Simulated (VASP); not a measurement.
# TaIn15O24 (a cell with a defect) in VASP: a series of runs, part 2 of 2

VASP 6.6.1. The steps go on from the part before.

## (4) Single point, PBE

Input file INCAR:

```
SYSTEM = TaIn15O24
  ALGO = Normal
  EDIFF = 1E-6
  ENCUT = 520
  GGA = PE
  GGA_COMPAT = .False.
  ISIF = 2
  ISMEAR = 0
  LASPH = .True.
  LCHARG = .False.
  LREAL = Auto
  LWAVE = .False.
  NBANDS = 201
  NELM = 120
  PREC = Accurate
  SIGMA = 0.01
```

Input file KPOINTS:

```
Automatic mesh
0
Gamma
  1 1 1
  0.25 0.25 0.25
```

Input file POSCAR:

```
TaIn15O24
1.0
   -5.1442825144      5.1442825144      5.1442825144
    5.1442825144     -5.1442825144      5.1442825144
    5.1442825144      5.1442825144     -5.1442825144
In Ta O
15 1 24
Direct
    0.2798626084      0.5341983348      0.7485418279
    0.7201373916      0.4658016652      0.2514581721
    0.0000000000      0.5000000000      0.0000000000
    0.0000000000      0.0000000000      0.5000000000
    0.7485418279      0.2798626084      0.5341983348
    0.2514581721      0.7201373916      0.4658016652
    0.7853975149      0.0321132259      0.7507978528
    0.2146024851      0.9678867741      0.2492021472
    0.5341983348      0.7485418279      0.2798626084
    0.7507978528      0.7853975149      0.0321132259
    0.5000000000      0.0000000000      0.0000000000
    0.2492021472      0.2146024851      0.9678867741
    0.4658016652      0.2514581721      0.7201373916
    0.9678867741      0.2492021472      0.2146024851
    0.0321132259      0.7507978528      0.7853975149
    0.5000000000      0.5000000000      0.5000000000
    0.5435723228      0.7544646406      0.5501543285
    0.7544646406      0.5501543285      0.5435723228
    0.5086305735      0.2402609712      0.9690444535
    0.7651334888      0.7201374541      0.2604359747
    0.2455353594      0.4498456715      0.4564276772
    0.2741381925      0.0055612854      0.0443838914
    0.4498456715      0.4564276772      0.2455353594
    0.9556161086      0.7258618075      0.9944387146
    0.7395640253      0.2348665112      0.2798625459
    0.9690444535      0.5086305735      0.2402609712
    0.2402609712      0.9690444535      0.5086305735
    0.0443838914      0.2741381925      0.0055612854
    0.0309555465      0.4913694265      0.7597390288
    0.7258618075      0.9944387146      0.9556161086
    0.2798625459      0.7395640253      0.2348665112
    0.9944387146      0.9556161086      0.7258618075
    0.7201374541      0.2604359747      0.7651334888
    0.2604359747      0.7651334888      0.7201374541
    0.2348665112      0.2798625459      0.7395640253
    0.4913694265      0.7597390288      0.0309555465
    0.0055612854      0.0443838914      0.2741381925
    0.7597390288      0.0309555465      0.4913694265
    0.5501543285      0.5435723228      0.7544646406
    0.4564276772      0.2455353594      0.4498456715
```

Started as:

```console
> cat potpaw_PBE.64/In_d/POTCAR potpaw_PBE.64/Ta_pv/POTCAR potpaw_PBE.64/O/POTCAR > POTCAR
> mpirun -np 1 vasp_std > vasp.out
```

Wall time 7.7 min (1 thread of AMD EPYC 7R43 (Zen 3), shared host); peak memory 0.67 GiB.

Results (log left out):

| Property | Result |
| --- | --- |
| Free energy | -233.6667 eV |
| Pressure | 2.3 GPa |
| Largest force | 0.077 eV/Å |

Forces on the atoms (eV/Å):
```
In  -0.031 -0.009  0.016
In   0.031  0.009 -0.016
In   0.000  0.000  0.000
In   0.000  0.000  0.000
In   0.016 -0.031 -0.009
In  -0.016  0.031  0.009
In  -0.008  0.000 -0.016
In   0.008  0.000  0.016
In  -0.009  0.016 -0.031
In  -0.016 -0.008  0.000
In   0.000  0.000  0.000
In   0.016  0.008  0.000
In   0.009 -0.016  0.031
In   0.000  0.016  0.008
In   0.000 -0.016 -0.008
Ta   0.000  0.000  0.000
O    0.046 -0.038  0.049
O   -0.038  0.049  0.046
O   -0.006  0.008  0.006
O   -0.005 -0.001  0.022
O    0.038 -0.049 -0.046
O    0.004  0.008  0.002
O   -0.049 -0.046  0.038
O   -0.002 -0.004 -0.008
O   -0.022  0.005  0.001
O    0.006 -0.006  0.008
O    0.008  0.006 -0.006
O    0.002  0.004  0.008
O   -0.006  0.006 -0.008
O   -0.004 -0.008 -0.002
O    0.001 -0.022  0.005
O   -0.008 -0.002 -0.004
O   -0.001  0.022 -0.005
O    0.022 -0.005 -0.001
O    0.005  0.001 -0.022
O    0.006 -0.008 -0.006
O    0.008  0.002  0.004
O   -0.008 -0.006  0.006
O    0.049  0.046 -0.038
O   -0.046  0.038 -0.049
```

Stress tensor (GPa, compression positive):
```
2.32 0.54 0.54
0.54 2.32 0.54
0.54 0.54 2.32
```

Levels at points of the mesh, in eV from the Fermi level:
```
           k point  band 172  band 173  band 174  band 175  band 176  band 177  band 178  band 179
(0.25, 0.25, 0.25)     -3.46     -3.46     -3.45     -0.10      0.07      0.07      0.44      0.78
```

Caveat: the k points lie up to 0.86 Å⁻¹ apart; spin-orbit coupling is left out, which moves the levels of the heavy elements.

## (5) Single point, PBE

Input file INCAR:

```
SYSTEM = TaIn15O24
ALGO = Normal
EDIFF = 1E-6
ENCUT = 520
GGA = PE
GGA_COMPAT = .FALSE.
ISIF = 2
ISMEAR = 0
LASPH = .TRUE.
LCHARG = .FALSE.
LREAL = Auto
LWAVE = .FALSE.
NBANDS = 201
NELECT = 348.0
NELM = 120
PREC = Accurate
SIGMA = 0.01
```

KPOINTS is that of step 4.

Input file POSCAR:

```
TaIn15O24
1.0
   -5.1442825144      5.1442825144      5.1442825144
    5.1442825144     -5.1442825144      5.1442825144
    5.1442825144      5.1442825144     -5.1442825144
In Ta O
15 1 24
Direct
    0.2799261710      0.5343295510      0.7492085976
    0.7200738290      0.4656704490      0.2507914024
    0.0000000000      0.5000000000      0.0000000000
    0.0000000000      0.0000000000      0.5000000000
    0.7492085976      0.2799261710      0.5343295510
    0.2507914024      0.7200738290      0.4656704490
    0.7854406774      0.0328393298      0.7510899259
    0.2145593226      0.9671606702      0.2489100741
    0.5343295510      0.7492085976      0.2799261710
    0.7510899259      0.7854406774      0.0328393298
    0.5000000000      0.0000000000      0.0000000000
    0.2489100741      0.2145593226      0.9671606702
    0.4656704490      0.2507914024      0.7200738290
    0.9671606702      0.2489100741      0.2145593226
    0.0328393298      0.7510899259      0.7854406774
    0.5000000000      0.5000000000      0.5000000000
    0.5453803806      0.7550353782      0.5521355025
    0.7550353782      0.5521355025      0.5453803806
    0.5067465851      0.2403464779      0.9695754825
    0.7652810093      0.7209440505      0.2634299181
    0.2449646218      0.4478644975      0.4546196194
    0.2721988958      0.0027630103      0.0424675238
    0.4478644975      0.4546196194      0.2449646218
    0.9575324762      0.7278011042      0.9972369897
    0.7365700819      0.2347189907      0.2790559495
    0.9695754825      0.5067465851      0.2403464779
    0.2403464779      0.9695754825      0.5067465851
    0.0424675238      0.2721988958      0.0027630103
    0.0304245175      0.4932534149      0.7596535221
    0.7278011042      0.9972369897      0.9575324762
    0.2790559495      0.7365700819      0.2347189907
    0.9972369897      0.9575324762      0.7278011042
    0.7209440505      0.2634299181      0.7652810093
    0.2634299181      0.7652810093      0.7209440505
    0.2347189907      0.2790559495      0.7365700819
    0.4932534149      0.7596535221      0.0304245175
    0.0027630103      0.0424675238      0.2721988958
    0.7596535221      0.0304245175      0.4932534149
    0.5521355025      0.5453803806      0.7550353782
    0.4546196194      0.2449646218      0.4478644975
```

Started as:

```console
> cat potpaw_PBE.64/In_d/POTCAR potpaw_PBE.64/Ta_pv/POTCAR potpaw_PBE.64/O/POTCAR > POTCAR
> mpirun -np 1 vasp_std > vasp.out
```

It took 7.3 min on 1 thread of AMD EPYC 7R43 (Zen 3), shared host; peak memory 0.67 GiB.

Results (log left out):

- Free energy: -249.5749 eV
- Largest force: 0.057 eV/Å

Forces on the atoms (eV/Å):
```
In  -0.026  0.002  0.012
In   0.026 -0.002 -0.012
In   0.000  0.000  0.000
In   0.000  0.000  0.000
In   0.012 -0.026  0.002
In  -0.012  0.026 -0.002
In   0.001  0.002 -0.009
In  -0.001 -0.002  0.009
In   0.002  0.012 -0.026
In  -0.009  0.001  0.002
In   0.000  0.000  0.000
In   0.009 -0.001 -0.002
In  -0.002 -0.012  0.026
In  -0.002  0.009 -0.001
In   0.002 -0.009  0.001
Ta   0.000  0.000  0.000
O    0.034 -0.035  0.029
O   -0.035  0.029  0.034
O    0.004  0.007  0.006
O   -0.002  0.005 -0.001
O    0.035 -0.029 -0.034
O    0.010  0.013  0.005
O   -0.029 -0.034  0.035
O   -0.005 -0.010 -0.013
O    0.001  0.002 -0.005
O    0.006  0.004  0.007
O    0.007  0.006  0.004
O    0.005  0.010  0.013
O   -0.006 -0.004 -0.007
O   -0.010 -0.013 -0.005
O   -0.005  0.001  0.002
O   -0.013 -0.005 -0.010
O    0.005 -0.001 -0.002
O   -0.001 -0.002  0.005
O    0.002 -0.005  0.001
O   -0.004 -0.007 -0.006
O    0.013  0.005  0.010
O   -0.007 -0.006 -0.004
O    0.029  0.034 -0.035
O   -0.034  0.035 -0.029
```

Levels at points of the mesh, in eV from the Fermi level:
| k point | band 170 | band 171 | band 172 | band 173 | band 174 | band 175 | band 176 | band 177 | band 178 | band 179 |
| --- | --- | --- | --- | --- | --- | --- | --- | --- | --- | --- |
| (0.25, 0.25, 0.25) | -0.20 | -0.15 | -0.12 | -0.12 | -0.11 | 3.18 | 3.43 | 3.43 | 3.82 | 3.93 |

Caveat: the k points lie up to 0.86 Å⁻¹ apart; the cell carries a net charge on a neutralising background, which shifts energy and pressure; the cell is charged against a uniform background, so pressure and absolute levels hang on convention; spin-orbit coupling is left out, which moves the levels of the heavy elements.
